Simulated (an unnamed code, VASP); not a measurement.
## K5Na5Si14B4O39 (liquid 67SiO2-10B2O3-12K2O-12Na2O (mol %) at 2140 K): VASP beside the unnamed code

One calculation is typed for both programs; each brings its own data sets. How far apart do they land? The cell is taken from a series of runs on this material, whose earlier steps may have relaxed, scaled, displaced or heated it; both programs get it as it stands.

Program: the unnamed code. Level of theory: plane waves, with VASP 6.6.1 beside it; revPBE. Results are calculated unless marked as measured.

## (1) The starting structure

The cell holds 134 atoms: 28 Si, 8 B, 10 K, 10 Na and 78 O. Its edges and angles: a = 13.537 Å, b = 13.537 Å, c = 13.537 Å, α = 90.0°, β = 90.0°, γ = 90.0°. As first built, before any earlier steps moved the atoms or strained the cell (in the runner's words): 134 atoms (28 Si, 8 B, 10 K, 10 Na, 78 O) placed at random at 2.33 g/cm^3, melted at 3000 K for 20 ps at fixed volume with the Buckingham and Coulomb pair potential of Guillot and Sator (Geochim. Cosmochim. Acta 71, 1249 (2007)) with the boron terms of Wang et al. (J. Non-Cryst. Solids 498, 294 (2018)). Snapshot at the end of a hold of 10 ps at 2140 K and zero pressure.

## (2) the unnamed code: single point, revPBE

The unnamed code runs on its default PAW (the set named soft_2) files.

With cell and atoms fixed, the geometry can't cause a difference; cores, projectors, grids and the points listed under the comparison can.

File input.yaml:

```yaml
crystal:
  lattice:
    - [13.53694, 0.0, 0.0]
    - [0.0, 13.53694, 0.0]
    - [0.0, 0.0, 13.53694]
  atoms:
    - { symbol: Si, position: [0.53786, 0.03216, 0.37748] }
    - { symbol: Si, position: [0.68034, 0.07437, 0.55516] }
    - { symbol: Si, position: [0.63981, 0.14387, 0.95699] }
    - { symbol: Si, position: [0.24654, 0.75849, 0.32092] }
    - { symbol: Si, position: [0.30585, 0.67433, 0.54217] }
    - { symbol: Si, position: [0.52405, 0.42894, 0.71627] }
    - { symbol: Si, position: [0.26577, 0.33956, 0.41418] }
    - { symbol: Si, position: [0.69935, 0.30071, 0.58773] }
    - { symbol: Si, position: [0.25348, 0.19938, 0.58071] }
    - { symbol: Si, position: [0.35762, 0.85641, 0.69787] }
    - { symbol: Si, position: [0.91993, 0.30591, 0.63684] }
    - { symbol: Si, position: [0.08833, 0.24835, 0.75748] }
    - { symbol: Si, position: [0.42682, 0.21001, 0.31703] }
    - { symbol: Si, position: [0.00227, 0.52144, 0.60749] }
    - { symbol: Si, position: [0.02619, 0.83917, 0.34286] }
    - { symbol: Si, position: [0.61575, 0.64835, 0.68262] }
    - { symbol: Si, position: [0.85173, 0.663, 0.34092] }
    - { symbol: Si, position: [0.86066, 0.64058, 0.70099] }
    - { symbol: Si, position: [0.53305, 0.72234, 0.49566] }
    - { symbol: Si, position: [0.80339, 0.17431, 0.10056] }
    - { symbol: Si, position: [0.58258, 0.15812, 0.19059] }
    - { symbol: Si, position: [0.89219, 0.94148, 0.59104] }
    - { symbol: Si, position: [0.31141, 0.46792, 0.61036] }
    - { symbol: Si, position: [0.02131, 0.7275, 0.56133] }
    - { symbol: Si, position: [0.89645, 0.11804, 0.47096] }
    - { symbol: Si, position: [0.89043, 0.04502, 0.2708] }
    - { symbol: Si, position: [0.78074, 0.85652, 0.37211] }
    - { symbol: Si, position: [0.17719, 0.45532, 0.76764] }
    - { symbol: B, position: [0.93942, 0.83948, 0.0388] }
    - { symbol: B, position: [0.56504, 0.82898, 0.3262] }
[... 98 atom lines left out ...]
    - { symbol: O, position: [0.55132, 0.84422, 0.5593] }
    - { symbol: O, position: [0.13178, 0.35055, 0.80674] }
    - { symbol: O, position: [0.87196, 0.67589, 0.81762] }
    - { symbol: O, position: [0.27683, 0.70666, 0.42122] }
    - { symbol: O, position: [0.32425, 0.82916, 0.81718] }
    - { symbol: O, position: [0.32292, 0.85084, 0.3236] }
kpoints:
  mp_grid: { grid: [1, 1, 1] }
hamiltonian:
  xc: revpbe
scf:
  occupations: { method: fermi_dirac, width: 0.05 }
output:
  forces: true
```

Run with:

```bash
> dft run input.yaml --threads 4 --pin off --max-ram 8192MiB --backend cpu --events-out ev --progress --plain --runs-dir out
```

Numbers of over 12 decimals in the logs are rounded to 6 here.

The program printed:

```text
Engine: dft, aarch64-unknown-linux-gnu
Pseudopotentials: kind: paw
Pseudopotential: Si, paw, valence charge 4, recommended cutoff 420 eV (normal), Si.paw
Pseudopotential: B, paw, valence charge 3, recommended cutoff 420 eV (normal), B.paw
Pseudopotential: K, paw, valence charge 9, recommended cutoff 420 eV (normal), K.paw
Pseudopotential: Na, paw, valence charge 9, recommended cutoff 420 eV (normal), Na.paw
Pseudopotential: O, paw, valence charge 6, recommended cutoff 420 eV (normal), O.paw
Functional definition: revPBE
  parameter kappa = 1.245
  parameter beta = 0.066725
  exchange = pbe_x(kappa = kappa, mu = beta*pi^2/3)
  correlation = pbe_c(beta = beta)
Crystal: 134 atoms, lattice volume = 2480.627 Å³
Basis set: ecut = 420 eV, 48489 PW (Γ), exchange–correlation on 192×192×192 points (8 copies of the dense FFT grid, shifted against one another)
Bands: 526, of which v1, the nominal top of the filled ones, is band 392 counted from 1 (391 counted from 0)
Symmetry: 1 space group operations
Space group: P1 (ITA 1), of the structure as read, at distance tolerance 1.4e-4 Å
k-points: 1
Non-local potential: Si, projectors of the file, l = 0: 2, l = 1: 2, l = 2: 2
Non-local potential: B, projectors of the file, l = 0: 2, l = 1: 2, l = 2: 1
Non-local potential: K, projectors of the file, l = 0: 3, l = 1: 2, l = 2: 2
Non-local potential: Na, projectors of the file, l = 0: 3, l = 1: 2, l = 2: 1
Non-local potential: O, projectors of the file, l = 0: 2, l = 1: 2, l = 2: 1
PAW form: soft (Blöchl's): semilocal exchange-correlation on the pseudo side does not see the compensation charge
PAW frozen core: Si, regenerated for the run's functional, and the local potential with it (the file was generated under x = pbe(κ = 0.804, μ = 0.219515), c = pbe(β = 0.066725))
PAW frozen core: B, regenerated for the run's functional, and the local potential with it (the file was generated under x = pbe(κ = 0.804, μ = 0.219515), c = pbe(β = 0.066725))
PAW frozen core: K, regenerated for the run's functional, and the local potential with it (the file was generated under x = pbe(κ = 0.804, μ = 0.219515), c = pbe(β = 0.066725))
PAW frozen core: Na, regenerated for the run's functional, and the local potential with it (the file was generated under x = pbe(κ = 0.804, μ = 0.219515), c = pbe(β = 0.066725))
PAW frozen core: O, regenerated for the run's functional, and the local potential with it (the file was generated under x = pbe(κ = 0.804, μ = 0.219515), c = pbe(β = 0.066725))
PAW one-centre angular grid: Si, 110 points (default); XC on 64 Gauss nodes
PAW one-centre angular grid: B, 110 points (default); XC on 64 Gauss nodes
PAW one-centre angular grid: K, 110 points (default); XC on 64 Gauss nodes
PAW one-centre angular grid: Na, 110 points (default); XC on 64 Gauss nodes
PAW one-centre angular grid: O, 110 points (default); XC on 64 Gauss nodes
Initial density: superposition of atomic densities (neutral atoms: chi_scale 0, normalization atom), corrected by the library's trained network
Initial wavefunctions: pseudopotential atomic-orbital guess
Functional: x = revpbe(κ = 1.245, μ = 0.219515), c = pbe(β = 0.066725)
SCF iter   1: F=—  HF=-93858.377614 eV  |F-HF|=—  |Δ(HF+E_count)|=         —  Δρ=6.34e-3  dr2=2.14e0  ethr=1.77e-3  ⟨swp⟩=6.0  Hψ=2457  notcnv=0  defer=120
preconditioner: auto → Resta (q_TF=auto, 2.252 Å⁻¹)  ε∞=2.8  [insulator: Δε(μ)=0.476 eV  Ē_g=14.930 eV  σ=0.050 eV  W_gap=0.98  n_scr=460 (ndim 8)  ℏωp=20.0 eV  f_vac=0.300  D(μ)=0.75/eV (n_scr^D=0)  ε∞_Penn≈2.8]
SCF iter   2: F=—  HF=-93859.033577 eV  |F-HF|=—  |Δ(HF+E_count)|=   6.56e-1  Δρ=2.53e-2  dr2=2.80e1  ethr=2.73e-4  ⟨swp⟩=2.0  Hψ=891  notcnv=0  defer=126  recentre
SCF iter   3: F=—  HF=-93858.270723 eV  |F-HF|=—  |Δ(HF+E_count)|=   7.63e-1  Δρ=5.75e-3  dr2=1.73e0  ethr=2.73e-4  ⟨swp⟩=3.0  Hψ=886  notcnv=0  defer=124
SCF iter   4: F=—  HF=-93858.138714 eV  |F-HF|=—  |Δ(HF+E_count)|=   1.32e-1  Δρ=4.66e-3  dr2=1.07e0  ethr=2.20e-4  ⟨swp⟩=2.0  Hψ=535  notcnv=0  defer=54
automatic band count: iteration 4 solves 454 bands in place of 526: the levels show a gap, and the empty bands left out lie too high to hold charge; the band table lists the bands solved (type scf.n_extra_bands for more)
SCF iter   5: F=—  HF=-93858.205214 eV  |F-HF|=—  |Δ(HF+E_count)|=   6.65e-2  Δρ=1.09e-2  dr2=4.83e0  ethr=1.37e-4  ⟨swp⟩=3.0  Hψ=734  notcnv=0  defer=54  recentre
SCF iter   6: F=—  HF=-93858.037776 eV  |F-HF|=—  |Δ(HF+E_count)|=   1.67e-1  Δρ=2.51e-3  dr2=3.92e-1  ethr=1.37e-4  ⟨swp⟩=5.0  Hψ=1393  notcnv=0  defer=125
automatic band count: iteration 6 solves 526 bands in place of 454: the levels no longer show a gap clear of their residuals, so the SCF keeps every band
[...]
SCF iter  17: F=—  HF=-93858.007259 eV  |F-HF|=—  |Δ(HF+E_count)|=   6.88e-7  Δρ=4.04e-6  dr2=5.36e-7  ethr=9.43e-11  ⟨swp⟩=3.0  Hψ=765  notcnv=0  defer=126
SCF iter  18: F=—  HF=-93858.007260 eV  |F-HF|=—  |Δ(HF+E_count)|=   2.02e-7  Δρ=4.93e-6  dr2=1.06e-6  ethr=6.84e-11  ⟨swp⟩=3.0  Hψ=759  notcnv=0  defer=126
SCF iter  19: F=—  HF=-93858.007260 eV  |F-HF|=—  |Δ(HF+E_count)|=   1.76e-8  Δρ=1.65e-6  dr2=1.13e-7  ethr=6.84e-11  ⟨swp⟩=2.0  Hψ=661  notcnv=0  defer=126
SCF iter  20: F=-93858.007260 eV  HF=-93858.007260 eV  |F-HF|=1.53e-8  |Δ(HF+E_count)|=   1.04e-8  Δρ=1.10e-6  dr2=4.76e-8  ethr=1.28e-11  ⟨swp⟩=4.0  Hψ=1198  notcnv=0
SCF 1 converged in 20 iterations: F = -93858.007260 eV  dr2 = 4.76e-8
  greatest PAW one-centre occupation: 0.999 electrons in one spin orbital (limit 2), on the Na atom at site 49 (counted from 0), in its partial waves of l = 0
SCF converged after 20 iterations
Free energy (F): -93858.007260 eV
Harris-Foulkes:  -93858.007260 eV  (|F-HF|=1.53e-8)
Internal energy: -93857.911801 eV  (E = F + TS)
E sigma→0 (E₀):  -93857.959531 eV
Entropy (-TS):   -0.095458 eV (-0.712 meV/atom)
Fermi energy:    3.010683 eV
--- Per-component energies (eV) ---
  E_band       = -6895.790709
  E_kinetic    = 19176.851031
  E_local      = -88300.954316  (includes V_loc(G=0)·N_el)
  E_nonlocal   = 5696.514795
  E_hartree    = 35621.371416
  E_xc         = -9359.163012
  E_vxc        = -11152.140969  (∫ρ·V_xc dr)
  E_paw        = -37987.185276  (= ΣΔE_a)
  E_vpaw       = -3558.988390  (= ΣTr[D̂ρ^β])
  E_aug_tail   = 0.194047  (compensation charges beyond the density's cutoff)
  E_ewald      = -18703.189957
  E_core_change = -2.350528  (= ΣΔE_core)
  E_smearing   = -0.095458  (= −TS)
  E_closure    = 0.000000  (closes the sum)
  Σ components = -93858.007260   (vs F -93858.007260, Δ=0.00e0)
--- Forces (eV/Å), atoms counted from 1 ---
  atom   1  Si    -2.31889404     2.63491095    -2.62427733
  atom   2  Si     0.09457440    -0.22951689     0.64889308
  atom   3  Si    -0.12038760    -0.99771606     4.39360646
  atom   4  Si     2.26239620    -0.24282768    -2.93426712
  atom   5  Si     4.36366360     3.57359728     0.49257483
  atom   6  Si     3.33666354     1.75385598    -6.06526307
  atom   7  Si     0.13324038     0.05912037     1.24042730
  atom   8  Si    -0.86854234     1.95365253    -1.37932011
  atom   9  Si    -3.13181914    -0.78265965    -1.26662635
  atom  10  Si    -0.64399532    -0.06851115     3.38588509
  atom  11  Si    -1.41742569     3.31160634    -4.14303958
  atom  12  Si     4.60589375    -1.64041954     2.43359933
  atom  13  Si    -1.21243416    -2.37596360    -0.12251732
  atom  14  Si     2.76076030    -2.03332811     2.45907715
  atom  15  Si    -3.75271788     1.19197648    -0.20241957
  atom  16  Si    -1.69519922     2.21795681     0.41060182
  atom  17  Si     0.01016951    -2.89390845    -1.54841401
  atom  18  Si    -3.63059259     7.19868957     1.31196217
  atom  19  Si    -1.68992342     2.83396370     1.72070716
  atom  20  Si    -4.95081453     1.06289079     0.38049120
  atom  21  Si     0.17732222    -2.80884983    -2.89546340
  atom  22  Si    -2.54308560     3.50740419    -3.24555342
  atom  23  Si     2.98722023     0.63205006     1.25472417
  atom  24  Si     3.90673396     0.35161978     2.95090240
[...]
atom 127  O     -0.23785554     0.16112512    -1.58066809
  atom 128  O     -1.03727448     0.35899612     0.98667187
  atom 129  O     -0.47612081    -0.74913879     0.61976129
  atom 130  O     -0.65743840    -1.55316260     0.71510202
  atom 131  O      0.61842762     0.59952919    -1.00305436
  atom 132  O     -0.54539178    -3.11844641     5.56699326
  atom 133  O     -0.05312233     0.80358463    -0.83588398
  atom 134  O      0.77617811     1.52210362    -0.45997715
  max |Σ_I F_I| component: 7.87e-5 eV/Å
```

Wall time 60 s (4 threads of Arm Neoverse V1, shared host); peak memory 3.5 GiB.

## (3) VASP: single point, revPBE

The same cell, functional, mesh and smearing now go to VASP, with its own data sets.

Lines of VASP's logs that name or quote its potential files are left out.

File INCAR:

```
SYSTEM = K5Na5Si14B4O39
PREC = Accurate
ENCUT = 520
EDIFF = 1E-06
NELM = 120
ISMEAR = -1
SIGMA = 0.05
LREAL = Auto
ALGO = Normal
GGA = RE
NBANDS = 475
LORBIT = 11
LWAVE = .FALSE.
LCHARG = .FALSE.
ISIF = 2
LASPH = .TRUE.
GGA_COMPAT = .FALSE.
EFERMI = MIDGAP
```

File POSCAR:

```
K5Na5Si14B4O39
1.0
   13.5369400000      0.0000000000      0.0000000000
    0.0000000000     13.5369400000      0.0000000000
    0.0000000000      0.0000000000     13.5369400000
Si B K Na O
28 8 10 10 78
Direct
    0.5378600000      0.0321600000      0.3774800000
    0.6803400000      0.0743700000      0.5551600000
    0.6398100000      0.1438700000      0.9569900000
    0.2465400000      0.7584900000      0.3209200000
    0.3058500000      0.6743300000      0.5421700000
    0.5240500000      0.4289400000      0.7162700000
    0.2657700000      0.3395600000      0.4141800000
    0.6993500000      0.3007100000      0.5877300000
    0.2534800000      0.1993800000      0.5807100000
    0.3576200000      0.8564100000      0.6978700000
    0.9199300000      0.3059100000      0.6368400000
    0.0883300000      0.2483500000      0.7574800000
    0.4268200000      0.2100100000      0.3170300000
    0.0022700000      0.5214400000      0.6074900000
    0.0261900000      0.8391700000      0.3428600000
    0.6157500000      0.6483500000      0.6826200000
    0.8517300000      0.6630000000      0.3409200000
    0.8606600000      0.6405800000      0.7009900000
    0.5330500000      0.7223400000      0.4956600000
    0.8033900000      0.1743100000      0.1005600000
    0.5825800000      0.1581200000      0.1905900000
    0.8921900000      0.9414800000      0.5910400000
    0.3114100000      0.4679200000      0.6103600000
    0.0213100000      0.7275000000      0.5613300000
    0.8964500000      0.1180400000      0.4709600000
    0.8904300000      0.0450200000      0.2708000000
    0.7807400000      0.8565200000      0.3721100000
    0.1771900000      0.4553200000      0.7676400000
    0.9394200000      0.8394800000      0.0388000000
    0.5650400000      0.8289800000      0.3262000000
[... 98 atom lines left out ...]
    0.5513200000      0.8442200000      0.5593000000
    0.1317800000      0.3505500000      0.8067400000
    0.8719600000      0.6758900000      0.8176200000
    0.2768300000      0.7066600000      0.4212200000
    0.3242500000      0.8291600000      0.8171800000
    0.3229200000      0.8508400000      0.3236000000
```

File KPOINTS:

```
Automatic mesh
0
Gamma
1 1 1
0 0 0
```

PAW data sets: Si, B, K_sv, Na_pv and O (PBE family, release 64).

Run with:

```bash
> export OMP_NUM_THREADS=3
> mpirun -np 1 vasp_gam
```

The program printed:

```text
[banner, memory and clock lines left out]
running    1 mpi-ranks, on    1 nodes
[...]
Offloading initialized ...    1 GPUs detected
[...]
|                                                                             |
|               ----> ADVICE to this user running VASP <----                  |
|                                                                             |
|     You enforced a specific xc type in the INCAR file but a different       |
|     [... a line on the potential file left out ...]
|     I HOPE YOU KNOW WHAT YOU ARE DOING!                                     |
|                                                                             |

 LDA part: xc-table for (Slater+PW92), standard interpolation
 POSCAR, INCAR and KPOINTS ok, starting setup
[...]
entering main loop
       N       E                     dE             d eps       ncg     rms          rms(c)
DAV:   1     0.878757705343E+04    0.87876E+04   -0.41813E+05   950   0.161E+03
DAV:   2     0.135734215651E+03   -0.86518E+04   -0.82542E+04  1158   0.432E+02
DAV:   3    -0.957470587435E+03   -0.10932E+04   -0.10801E+04  1126   0.175E+02
DAV:   4    -0.101388405665E+04   -0.56413E+02   -0.56097E+02  1252   0.447E+01
[...]
DAV:  22    -0.862929470575E+03    0.57918E-06   -0.45456E-05  1060   0.140E-02    0.168E-02
DAV:  23    -0.862929469781E+03    0.79452E-06   -0.20090E-05  1156   0.827E-03    0.787E-03
DAV:  24    -0.862929470284E+03   -0.50265E-06   -0.53773E-06   988   0.461E-03
   1 F= -.86292947E+03 E0= -.86288179E+03  d E =-.953584E-01
```

Parts of OUTCAR (step 3):

```text
  Total        1.0698286      1.8770303    -57.0888979    -14.5678551     -5.3922632      9.2225138
  in kB        0.6909765      1.2123286    -36.8723425     -9.4090263     -3.4827328      5.9565992
  external PRESSURE =     -11.6563458 kB  Pullay stress =       0.0000000 kB

  FREE ENERGIE OF THE ION-ELECTRON SYSTEM (eV)
  ---------------------------------------------------
  free  energy   TOTEN  =      -862.9294702836 eV

  energy  without entropy=     -862.8341118674  energy(sigma->0) =     -862.88179108

[... 3 further parts left out ...]
[key lines of the parts left out:]
E-fermi :   1.3459
```

The run ends at a pressure of -1.17 GPa, with forces up to 8.2 eV/Å.

## (4) Comparison

Known differences besides the potentials themselves: the data sets hold 784 valence electrons in the unnamed code (on its default PAW (the set named soft_2) files) and 764 in VASP; the cutoff is 420 eV in the unnamed code and 520 eV in VASP (PREC = Accurate, projectors in real space); the unnamed code makes its cores anew for this functional, VASP keeps those of its PBE data sets. Total energies have different zeros and are not compared.

Both answers:

```
              quantity  unnamed  VASP  difference
gap on the k mesh (eV)   0.208  0.208       0.000
```

Forces on 10 of the 134 atoms, those with the largest forces and the largest differences (eV/Å; atoms numbered as in POSCAR):

```
atom         unnamed x, y, z            VASP x, y, z
 Si6    3.337, 1.754, -6.065    3.361, 1.752, -6.094
 Si9  -3.132, -0.783, -1.267  -3.259, -0.819, -1.307
Si13  -1.212, -2.376, -0.123  -1.181, -2.299, -0.043
Si18    -3.631, 7.199, 1.312    -3.676, 7.238, 1.333
Si25    -0.722, 1.746, 1.193    -0.704, 1.860, 1.170
Si27    -1.850, 4.956, 2.123    -1.870, 5.027, 2.130
 B30    0.156, 2.106, -5.471    0.136, 2.106, -5.449
 O80    -0.095, 6.055, 1.606    -0.133, 6.059, 1.622
O112     6.381, 1.064, 0.294     6.445, 1.049, 0.256
O132   -0.545, -3.118, 5.567   -0.549, -3.128, 5.620
```

The forces differ by 31 meV/Å r.m.s., which is 1.7 % of the r.m.s. force of 1.807 eV/Å (both taken over all components). A gap on the mesh is an upper bound, since the band edges may lie between its points.

## (5) Outcome

- r.m.s. force difference (single point, revPBE): 1.7 % of the r.m.s. force

What this shows: The r.m.s. force difference is 1.7 % of the r.m.s. force (single point, revPBE), within the 3 % picked in this series as the mark of a large difference. The data sets hold unlike numbers of valence electrons (784 in the unnamed code and 764 in VASP), so part of the differences may come from the potentials. Such differences can come from data sets, numerical settings and the points named under the comparisons, not from the functional's error against experiment.

[Lines on the potential files, build, host, timing and source positions are cut from VASP's logs without a mark.]

[Logs are printed without paths, hosts, clocks, repeated set-up lines and the standing remarks that a program may print on its own settings, such as how far it seeks lower states.]

[Hosts, paths, dates, database ids (printed as entryN), source tags and the programs' standing remarks are cut or masked in the printed files.]

[VASP runs that did not converge can be left out without a line of their own.]
